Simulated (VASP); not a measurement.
# YSn3 (Pm-3m) in VASP: single point with PBEsol

Aim: the single point of YSn3 with PBEsol.

All numbers are computed with VASP 6.6.1; they aren't measurements. Logs are shortened: lines on timing, memory, paths and dates and some standing lists are left out, and cuts for length are marked.

**1. The cell of the first run**

It takes space group Pm-3m (No. 221, cubic). Conventional cell: a = 4.797 Å, b = 4.797 Å, c = 4.797 Å, α = 90.00°, β = 90.00°, γ = 90.00°. Within 4.5 Å of Y (site symmetry m-3m) lie 12 Sn at 3.39 Å. Sn (site symmetry 4/mmm) has 4 Y at 3.39 Å and 8 Sn at 3.39 Å within 4.5 Å.

**2. Single point, PBEsol (27.60 Å³/atom)**

The input, INCAR:

```
  PREC = Accurate
  ENCUT = 520
  EDIFF = 1E-6
  ISMEAR = 0
  SIGMA = 0.1
  LREAL = F
  LASPH = T
  NELM = 60
  ALGO = Fast
  ISIF = 2
  LWAVE = F
  LCHARG = T
  GGA = PS
  LELF = T
  LVHAR = T
  NBANDS = 34
```

The input, KPOINTS:

```
Automatic mesh
0
Gamma
  10 10 10
```

The input, POSCAR:

```
YSn3
1.0
    4.7971440511      0.0000000000      0.0000000000
    0.0000000000      4.7971440511      0.0000000000
    0.0000000000      0.0000000000      4.7971440511
Y Sn
1 3
Direct
    0.0000000000      0.0000000000      0.0000000000
    0.0000000000      0.5000000000      0.5000000000
    0.5000000000      0.0000000000      0.5000000000
    0.5000000000      0.5000000000      0.0000000000
```

Potentials or basis: VASP PAW PBE potentials, release 64 (Y_sv, Sn_d).

Run with:

```bash
$ cat potpaw_PBE.64/Y_sv/POTCAR potpaw_PBE.64/Sn_d/POTCAR > POTCAR
$ mpirun -np 1 vasp_std > vasp.out
```

OUTCAR:

```text
PREC = Accurate
   ENCUT = 520
   EDIFF = 1E-6
   ISMEAR = 0
   LREAL = F
   LASPH = T
   NELM = 60
   ISIF = 2
   GGA = PS

 ion  position               nearest neighbor table
   1  0.000  0.000  0.000-   2 3.39   3 3.39   4 3.39   2 3.39   3 3.39   2 3.39   4 3.39   2 3.39
                             3 3.39   4 3.39   3 3.39   4 3.39
   2  0.000  0.500  0.500-   1 3.39   3 3.39   4 3.39   1 3.39   4 3.39   1 3.39   3 3.39   1 3.39
                             3 3.39   4 3.39   4 3.39   3 3.39
   3  0.500  0.000  0.500-   1 3.39   2 3.39   4 3.39   1 3.39   4 3.39   2 3.39   4 3.39   4 3.39
                             1 3.39   2 3.39   1 3.39   2 3.39
   4  0.500  0.500  0.000-   1 3.39   2 3.39   3 3.39   2 3.39   3 3.39   1 3.39   3 3.39   3 3.39
                             1 3.39   2 3.39   2 3.39   1 3.39

  LATTYP: Found a simple cubic cell.
 ALAT       =     4.7971440511

  Lattice vectors:

 A1 = (   4.7971440511,   0.0000000000,   0.0000000000)
 A2 = (   0.0000000000,   4.7971440511,   0.0000000000)
 A3 = (   0.0000000000,   0.0000000000,   4.7971440511)

Analysis of symmetry for initial positions (statically):
=====================================================================
 Subroutine PRICEL returns:
 Original cell was already a primitive cell.

 Routine SETGRP: Setting up the symmetry group for a
 simple cubic supercell.

 Subroutine GETGRP returns: Found 48 space group operations
 (whereof 48 operations were pure point group operations)
 out of a pool of 48 trial point group operations.

The static configuration has the point symmetry O_h .

Analysis of symmetry for dynamics (positions and initial velocities):
=====================================================================
 Subroutine PRICEL returns:
 Original cell was already a primitive cell.

 Routine SETGRP: Setting up the symmetry group for a
 simple cubic supercell.

 Subroutine GETGRP returns: Found 48 space group operations
 (whereof 48 operations were pure point group operations)
 out of a pool of 48 trial point group operations.

The dynamic configuration has the point symmetry O_h .

 Subroutine INISYM returns: Found 48 space group operations
 (whereof 48 operations are pure point group operations),
 and found     1 'primitive' translations

----------------------------------------------------------------------------------------

                                     Primitive cell

  volume of cell :     110.3947

  direct lattice vectors                    reciprocal lattice vectors
[... 95 lines left out ...]
   IBRION =     -1    ionic relax: 0-MD 1-quasi-New 2-CG
   NFREE  =      0    steps in history (QN), initial steepest desc. (CG)
   ISIF   =      2    stress and relaxation
   ISYM   =      2    0-nonsym 1-usesym 2-fastsym
   POTIM  = 0.5000    time-step for ionic-motion
   TEBEG  =    0.0;   TEEND  =   0.0 temperature during run
   PSTRESS=    0.0 pullay stress
   NELECT =      53.0000    total number of electrons
   NUPDOWN=      -1.0000    fix difference up-down
   EMIN   =  10.00;   EMAX   =-10.00  energy-range for DOS
   EFERMI =   0.00;   METHOD = LEGACY
   ISMEAR =     0;   SIGMA  =   0.10  broadening in eV -4-tet -1-fermi 0-gaus
   EFERMI_NEDOS =   21; number of points for ismear=-14 and -15
   IALGO  =     68    algorithm
   IMIX   =      4    mixing-type and parameters
     AMIX     =   0.40;   BMIX     =  1.00
     AMIX_MAG =   1.60;   BMIX_MAG =  1.00
  volume/ion in A,a.u.               =      27.60       186.25
  Fermi-wavevector in a.u.,A,eV,Ry     =   1.281890  2.422420 22.357658  1.643241
  Thomas-Fermi vector in A             =   2.414233
   LORBIT       =      0    0 simple, 1 ext, 2 COOP (PROOUT), +10 PAW based schemes
   GGA     = PS    functional components
   LHFCALC =     F    Hartree Fock is set to
   AEXX    =    0.0000 exact exchange contribution
   IVDW    =     0    specifies the selected vdW correction
   LEPSILON=     F    determine dielectric tensor
   LRPA    =     F    only Hartree local field effects (RPA)
 non-spin polarized calculation
 RMM-DIIS sequential band-by-band and
 Gauss-broadening in eV      SIGMA  =   0.10
  energy-cutoff  :      520.00
  volume of cell :      110.39
 maximum number of plane-waves:      3016
 NGX is ok and might be reduce to    36
   NGX = 17   NGY = 17   NGZ = 17

 number of electron      53.0000053 magnetization

 Free energy of the ion-electron system (eV)
  ---------------------------------------------------
  ext. energy  EPLUGINS =         0.00000000
  ---------------------------------------------------
  free energy    TOTEN  =       -21.42603342 eV

  energy without entropy =      -21.41416534  energy(sigma->0) =      -21.42009938

 E-fermi :   7.0589     XC(G=0): -10.3782

 val. band max:        7.0573050997   @ k =   0.5000   0.3000   0.1000
 cond. band min:       7.0729835791   @ k =   0.4000   0.1000   0.1000
 fundamental gap:      0.0156784794
 Fermi energy:         7.0588584769

 k-point     1 :       0.0000    0.0000    0.0000
  band No.  band energies     occupation
      1     -36.3646      2.00000
      2     -16.3590      2.00000
      3     -16.3590      2.00000
      4     -16.3590      2.00000
      5     -14.3992      2.00000
      6     -14.3971      2.00000
[... 877 lines left out ...]
     33      10.1312      0.00000
     34      10.5373      0.00000

 [... further k-points ...]

------------------------ aborting loop because EDIFF is reached ----------------------------------------

  FORCE on cell =-STRESS in cart. coord.  units (eV):
  Direction    XX          YY          ZZ          XY          YZ          ZX
  --------------------------------------------------------------------------------------
  -------------------------------------------------------------------------------------
  Total       -3.4777077     -3.4777077     -3.4777077      0.0000000     -0.0000000      0.0000000
  in kB      -50.4725649    -50.4725649    -50.4725649      0.0000000     -0.0000000      0.0000000
  external PRESSURE =     -50.4725649 kB  Pullay stress =       0.0000000 kB

 VOLUME and BASIS-vectors are now :
 -----------------------------------------------------------------------------
  energy-cutoff  :      520.00
  volume of cell :      110.39
      direct lattice vectors                 reciprocal lattice vectors
     4.797144051  0.000000000  0.000000000     0.208457363  0.000000000  0.000000000
     0.000000000  4.797144051  0.000000000     0.000000000  0.208457363  0.000000000
     0.000000000  0.000000000  4.797144051     0.000000000  0.000000000  0.208457363

 POSITION                                       TOTAL-FORCE (eV/Angst)
 -----------------------------------------------------------------------------------
      0.00000      0.00000      0.00000         0.000000      0.000000      0.000000
      0.00000      2.39857      2.39857         0.000000      0.000000      0.000000
      2.39857      0.00000      2.39857         0.000000      0.000000      0.000000
      2.39857      2.39857      0.00000         0.000000      0.000000      0.000000
 -----------------------------------------------------------------------------------
    total drift:                                0.000000      0.000000      0.000000

  FREE ENERGIE OF THE ION-ELECTRON SYSTEM (eV)
  ---------------------------------------------------
  free  energy   TOTEN  =       -21.4260334222 eV

  energy  without entropy=      -21.4141653429  energy(sigma->0) =      -21.42009938
```

It took 5.2 min on 1 thread of Intel Xeon Platinum 8488C (Sapphire Rapids), shared host; peak memory 0.35 GiB.

Results:

```yaml
Free_energy: -21.4260 eV
Pressure: -5.0 GPa
Band_gap_on_the_k_mesh: zero (an odd number of electrons rules out a gap without spin polarisation)
```

Caveat: the cell stands under tension; the PAW data sets were made with another functional, which shifts forces and pressure a little; spin-orbit coupling is left out, which moves the levels of the heavy elements.
